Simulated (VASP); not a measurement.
# KCuCl3 (Pm-3m) in VASP: single point with PBEsol

Aim: the single point of KCuCl3 with PBEsol.

Program: VASP 6.6.1. These are calculated values, not measurements. Logs are shortened: lines on timing, memory, paths and dates and some standing lists are left out, and cuts for length are marked.

## 1. The cell of the first run

The structure is cubic, space group Pm-3m (No. 221). The conventional cell has a = 4.798 Å, b = 4.798 Å, c = 4.798 Å, α = 90.00°, β = 90.00°, γ = 90.00°. K (site symmetry m-3m) has 12 Cl at 3.39 Å and 8 Cu at 4.16 Å within 4.5 Å. Cu (site symmetry m-3m) has 6 Cl at 2.40 Å within 3.2 Å. Within 3.2 Å of Cl (site symmetry 4/mmm) lie 2 Cu at 2.40 Å.

## 2. Single point, PBEsol

INCAR

```
PREC = Accurate ; ENCUT = 520
EDIFF = 1E-6 ; ISMEAR = -1
SIGMA = 0.05 ; LREAL = F
LASPH = T ; NELM = 60
ALGO = Normal ; ISIF = 2
LWAVE = F ; LCHARG = F
GGA = PS ; NBANDS = 28
```

KPOINTS

```
Automatic mesh
0
Gamma
  6 6 6
```

POSCAR

```
KCuCl3
1.0
    4.7980520000      0.0000000000      0.0000000000
    0.0000000000      4.7980520000      0.0000000000
    0.0000000000      0.0000000000      4.7980520000
K Cu Cl
1 1 3
Direct
    0.0000000000      0.0000000000      0.0000000000
    0.5000000000      0.5000000000      0.5000000000
    0.0000000000      0.5000000000      0.5000000000
    0.5000000000      0.0000000000      0.5000000000
    0.5000000000      0.5000000000      0.0000000000
```

Potentials or basis: VASP PAW PBE potentials, release 64 (K_sv, Cu, Cl).

Launch:

```sh
cat potpaw_PBE.64/K_sv/POTCAR potpaw_PBE.64/Cu/POTCAR potpaw_PBE.64/Cl/POTCAR > POTCAR
mpirun -np 1 vasp_std > vasp.out
```

OUTCAR:

```text
PREC = Accurate
   ENCUT = 520
   EDIFF = 1E-6
   ISMEAR = -1
   LREAL = F
   LASPH = T
   NELM = 60
   ISIF = 2
   GGA = PS

 ion  position               nearest neighbor table
   1  0.000  0.000  0.000-
   2  0.500  0.500  0.500-   3 2.40   4 2.40   5 2.40   5 2.40   4 2.40   3 2.40
   3  0.000  0.500  0.500-   2 2.40   2 2.40
   4  0.500  0.000  0.500-   2 2.40   2 2.40
   5  0.500  0.500  0.000-   2 2.40   2 2.40

  LATTYP: Found a simple cubic cell.
 ALAT       =     4.7980520000

  Lattice vectors:

 A1 = (   4.7980520000,   0.0000000000,   0.0000000000)
 A2 = (   0.0000000000,   4.7980520000,   0.0000000000)
 A3 = (   0.0000000000,   0.0000000000,   4.7980520000)

Analysis of symmetry for initial positions (statically):
=====================================================================
 Subroutine PRICEL returns:
 Original cell was already a primitive cell.

 Routine SETGRP: Setting up the symmetry group for a
 simple cubic supercell.

 Subroutine GETGRP returns: Found 48 space group operations
 (whereof 48 operations were pure point group operations)
 out of a pool of 48 trial point group operations.

The static configuration has the point symmetry O_h .

Analysis of symmetry for dynamics (positions and initial velocities):
=====================================================================
 Subroutine PRICEL returns:
 Original cell was already a primitive cell.

 Routine SETGRP: Setting up the symmetry group for a
 simple cubic supercell.

 Subroutine GETGRP returns: Found 48 space group operations
 (whereof 48 operations were pure point group operations)
 out of a pool of 48 trial point group operations.

The dynamic configuration has the point symmetry O_h .

 Subroutine INISYM returns: Found 48 space group operations
 (whereof 48 operations are pure point group operations),
 and found     1 'primitive' translations

----------------------------------------------------------------------------------------

                                     Primitive cell

  volume of cell :     110.4574

  direct lattice vectors                    reciprocal lattice vectors
     4.798052000  0.000000000  0.000000000     0.208417916  0.000000000  0.000000000
     0.000000000  4.798052000  0.000000000     0.000000000  0.208417916  0.000000000
     0.000000000  0.000000000  4.798052000     0.000000000  0.000000000  0.208417916

  length of vectors
     4.798052000  4.798052000  4.798052000     0.208417916  0.208417916  0.208417916

  position of ions in fractional coordinates (direct lattice)
     0.000000000  0.000000000  0.000000000
     0.500000000  0.500000000  0.500000000
     0.000000000  0.500000000  0.500000000
     0.500000000  0.000000000  0.500000000
     0.500000000  0.500000000  0.000000000

  ion indices of the primitive-cell ions
   primitive index   ion index
                 1           1
                 2           2
                 3           3
                 4           4
                 5           5

----------------------------------------------------------------------------------------

 KPOINTS: Automatic mesh

Automatic generation of k-mesh.
 Grid dimensions read from file:
 generate k-points for:    6    6    6

 Generating k-lattice:

  Cartesian coordinates                     Fractional coordinates (reciprocal lattice)
     0.034736319  0.000000000  0.000000000     0.166666667  0.000000000  0.000000000
     0.000000000  0.034736319  0.000000000     0.000000000  0.166666667  0.000000000
     0.000000000  0.000000000  0.034736319     0.000000000  0.000000000  0.166666667

  Length of vectors
     0.034736319  0.034736319  0.034736319

  Shift w.r.t. Gamma in fractional coordinates (k-lattice)
     0.000000000  0.000000000  0.000000000

 Subroutine IBZKPT returns following result:
 ===========================================

 Found     20 irreducible k-points:

 Following reciprocal coordinates:
            Coordinates               Weight
  0.000000  0.000000  0.000000      1.000000
  0.166667  0.000000  0.000000      6.000000
  0.333333  0.000000  0.000000      6.000000
  0.500000  0.000000  0.000000      3.000000
  0.166667  0.166667  0.000000     12.000000
  0.333333  0.166667  0.000000     24.000000
[... 12 lines left out ...]
  0.500000  0.500000  0.333333      6.000000
  0.500000  0.500000  0.500000      1.000000
   k-points           NKPTS =     20   k-points in BZ     NKDIM =     20   number of bands    NBANDS=     28
   number of dos      NEDOS =    301   number of ions     NIONS =      5
   total plane-waves  NPLWV =  46656
   dimension x,y,z NGX =    36 NGY =   36 NGZ =   36
   dimension x,y,z NGXF=    72 NGYF=   72 NGZF=   72
   ions per type =               1   1   3
   NGX,Y,Z   is equivalent  to a cutoff of  12.47, 12.47, 12.47 a.u.
   NGXF,Y,Z  is equivalent  to a cutoff of  24.95, 24.95, 24.95 a.u.
 SYSTEM =  unknown system
   PREC   = accura    normal or accurate (medium, high low for compatibility)
   ISTART =      0    job   : 0-new  1-cont  2-samecut
   ICHARG =      2    charge: 1-file 2-atom 10-const
   ISPIN  =      1    spin polarized calculation?
   LNONCOLLINEAR =      F non collinear calculations
   LSORBIT =      F    spin-orbit coupling
   LASPH  =      T    aspherical Exc in radial PAW
   ENCUT  =  520.0 eV  38.22 Ry    6.18 a.u.   8.92  8.92  8.92*2*pi/ulx,y,z
   NELM   =     60;   NELMIN=  2; NELMDL= -5     # of ELM steps
   EDIFF  = 0.1E-05   stopping-criterion for ELM
   LREAL  =      F    real-space projection
   EDIFFG = 0.1E-04   stopping-criterion for IOM
   NSW    =      0    number of steps for IOM
   IBRION =     -1    ionic relax: 0-MD 1-quasi-New 2-CG
   NFREE  =      0    steps in history (QN), initial steepest desc. (CG)
   ISIF   =      2    stress and relaxation
   ISYM   =      2    0-nonsym 1-usesym 2-fastsym
   POTIM  = 0.5000    time-step for ionic-motion
   TEBEG  =    0.0;   TEEND  =   0.0 temperature during run
   PSTRESS=    0.0 pullay stress
   NELECT =      41.0000    total number of electrons
   NUPDOWN=      -1.0000    fix difference up-down
   EMIN   =  10.00;   EMAX   =-10.00  energy-range for DOS
   EFERMI =   0.00;   METHOD = LEGACY
   ISMEAR =    -1;   SIGMA  =   0.05  broadening in eV -4-tet -1-fermi 0-gaus
   EFERMI_NEDOS =   21; number of points for ismear=-14 and -15
   IALGO  =     38    algorithm
   IMIX   =      4    mixing-type and parameters
     AMIX     =   0.40;   BMIX     =  1.00
     AMIX_MAG =   1.60;   BMIX_MAG =  1.00
  volume/ion in A,a.u.               =      22.09       149.08
  Fermi-wavevector in a.u.,A,eV,Ry     =   1.176534  2.223327 18.833625  1.384232
  Thomas-Fermi vector in A             =   2.312896
   LORBIT       =      0    0 simple, 1 ext, 2 COOP (PROOUT), +10 PAW based schemes
   GGA     = PS    functional components
   LHFCALC =     F    Hartree Fock is set to
   AEXX    =    0.0000 exact exchange contribution
   IVDW    =     0    specifies the selected vdW correction
   LEPSILON=     F    determine dielectric tensor
   LRPA    =     F    only Hartree local field effects (RPA)
 non-spin polarized calculation
  energy-cutoff  :      520.00
  volume of cell :      110.46
 maximum number of plane-waves:      3016
 NGX is ok and might be reduce to    36
   NGX = 17   NGY = 17   NGZ = 17

 number of electron      41.0000012 magnetization

 Free energy of the ion-electron system (eV)
  ---------------------------------------------------
  ext. energy  EPLUGINS =         0.00000000
  ---------------------------------------------------
  free energy    TOTEN  =       -16.97910316 eV

  energy without entropy =      -16.95904403  energy(sigma->0) =      -16.96907359

 E-fermi :   1.6481     XC(G=0):  -9.2634

 val. band max:        1.6143611060   @ k =   0.5000   0.3333   0.3333
 cond. band min:       1.6493412762   @ k =   0.3333   0.3333   0.3333
 fundamental gap:      0.0349801702
 Fermi energy:         1.6481330413

 k-point     1 :       0.0000    0.0000    0.0000
  band No.  band energies     occupation
      1     -26.7369      2.00000
      2     -13.3855      2.00000
      3     -12.2430      2.00000
      4     -12.2430      2.00000
      5     -10.2982      2.00000
      6     -10.2982      2.00000
[... 20 lines left out ...]
     27       8.8897      0.00000
     28       8.8897      0.00000

 k-point     2 :       0.1667    0.0000    0.0000
  band No.  band energies     occupation
      1     -26.7365      2.00000
      2     -13.3305      2.00000
      3     -12.3113      2.00000
      4     -12.2396      2.00000
      5     -10.2959      2.00000
      6     -10.2959      2.00000
[... 20 lines left out ...]
     27       9.1870      0.00000
     28       9.1870      0.00000

 k-point     3 :       0.3333    0.0000    0.0000
  band No.  band energies     occupation
      1     -26.7357      2.00000
      2     -13.1943      2.00000
      3     -12.4706      2.00000
      4     -12.2330      2.00000
      5     -10.2911      2.00000
      6     -10.2911      2.00000
[... 20 lines left out ...]
     27      10.0073      0.00000
     28      10.0073      0.00000

 k-point     4 :       0.5000    0.0000    0.0000
  band No.  band energies     occupation
      1     -26.7354      2.00000
      2     -13.0993      2.00000
      3     -12.5758      2.00000
      4     -12.2296      2.00000
      5     -10.2888      2.00000
      6     -10.2888      2.00000
[... 20 lines left out ...]
     27      10.7941      0.00000
     28      10.8230      0.00000

 k-point     5 :       0.1667    0.1667    0.0000
  band No.  band energies     occupation
      1     -26.7361      2.00000
      2     -13.2746      2.00000
      3     -12.3377      2.00000
      4     -12.2726      2.00000
      5     -10.2936      2.00000
      6     -10.2860      2.00000
[... 20 lines left out ...]
     27       9.3528      0.00000
     28       9.4949      0.00000

 k-point     6 :       0.3333    0.1667    0.0000
  band No.  band energies     occupation
      1     -26.7354      2.00000
      2     -13.1351      2.00000
      3     -12.4762      2.00000
      4     -12.2783      2.00000
      5     -10.2890      2.00000
      6     -10.2824      2.00000
[... 339 lines left out ...]
      5     -10.3088      2.00000
      6     -10.3088      2.00000
[... 20 lines left out ...]
     27      10.3325      0.00000
     28      10.3325      0.00000

 k-point    18 :       0.5000    0.3333    0.3333
  band No.  band energies     occupation
      1     -26.7334      2.00000
      2     -12.6965      2.00000
      3     -12.5634      2.00000
      4     -12.4662      2.00000
      5     -10.3226      2.00000
      6     -10.3001      2.00000
[... 20 lines left out ...]
     27      10.2972      0.00000
     28      10.5883      0.00000

 k-point    19 :       0.5000    0.5000    0.3333
  band No.  band energies     occupation
      1     -26.7331      2.00000
      2     -12.5709      2.00000
      3     -12.5542      2.00000
      4     -12.5542      2.00000
      5     -10.3208      2.00000
      6     -10.3156      2.00000
[... 20 lines left out ...]
     27      10.4023      0.00000
     28      10.4024      0.00000

 k-point    20 :       0.5000    0.5000    0.5000
  band No.  band energies     occupation
      1     -26.7328      2.00000
      2     -12.5399      2.00000
      3     -12.5399      2.00000
      4     -12.5399      2.00000
      5     -10.3341      2.00000
      6     -10.3341      2.00000
[... 20 lines left out ...]
     27      10.3996      0.00000
     28      10.3997      0.00000

------------------------ aborting loop because EDIFF is reached ----------------------------------------

  FORCE on cell =-STRESS in cart. coord.  units (eV):
  Direction    XX          YY          ZZ          XY          YZ          ZX
  --------------------------------------------------------------------------------------
  -------------------------------------------------------------------------------------
  Total       -0.8348079     -0.8348079     -0.8348079     -0.0000000     -0.0000000     -0.0000000
  in kB      -12.1088325    -12.1088325    -12.1088325     -0.0000000     -0.0000000     -0.0000000
  external PRESSURE =     -12.1088325 kB  Pullay stress =       0.0000000 kB

 VOLUME and BASIS-vectors are now :
 -----------------------------------------------------------------------------
  energy-cutoff  :      520.00
  volume of cell :      110.46
      direct lattice vectors                 reciprocal lattice vectors
     4.798052000  0.000000000  0.000000000     0.208417916  0.000000000  0.000000000
     0.000000000  4.798052000  0.000000000     0.000000000  0.208417916  0.000000000
     0.000000000  0.000000000  4.798052000     0.000000000  0.000000000  0.208417916

 POSITION                                       TOTAL-FORCE (eV/Angst)
 -----------------------------------------------------------------------------------
      0.00000      0.00000      0.00000         0.000000      0.000000      0.000000
      2.39903      2.39903      2.39903         0.000000      0.000000      0.000000
      0.00000      2.39903      2.39903         0.000000      0.000000      0.000000
      2.39903      0.00000      2.39903         0.000000      0.000000      0.000000
      2.39903      2.39903      0.00000         0.000000      0.000000      0.000000
 -----------------------------------------------------------------------------------
    total drift:                                0.000000      0.000000      0.000000

  FREE ENERGIE OF THE ION-ELECTRON SYSTEM (eV)
  ---------------------------------------------------
  free  energy   TOTEN  =       -16.9791031579 eV

  energy  without entropy=      -16.9590440287  energy(sigma->0) =      -16.96907359
```

Run time: 53 s. Hardware: 1 thread of Intel Xeon Platinum 8259CL at 2.50GHz (Skylake/Cascade Lake), shared host; peak memory 0.23 GiB.

What came out:

```
Free energy            : -16.9791 eV
Pressure               : -1.2 GPa
Band gap on the k mesh : zero (an odd number of electrons rules out a gap without spin polarisation)
```

Caveat: the PAW data sets were made with another functional, which shifts forces and pressure a little; an odd number of electrons without spin polarisation forces a metal; a magnetic or distorted state may lie lower. With open d or f shells a metallic result of PBEsol can be an artefact of self-interaction; +U or a hybrid may open a gap.
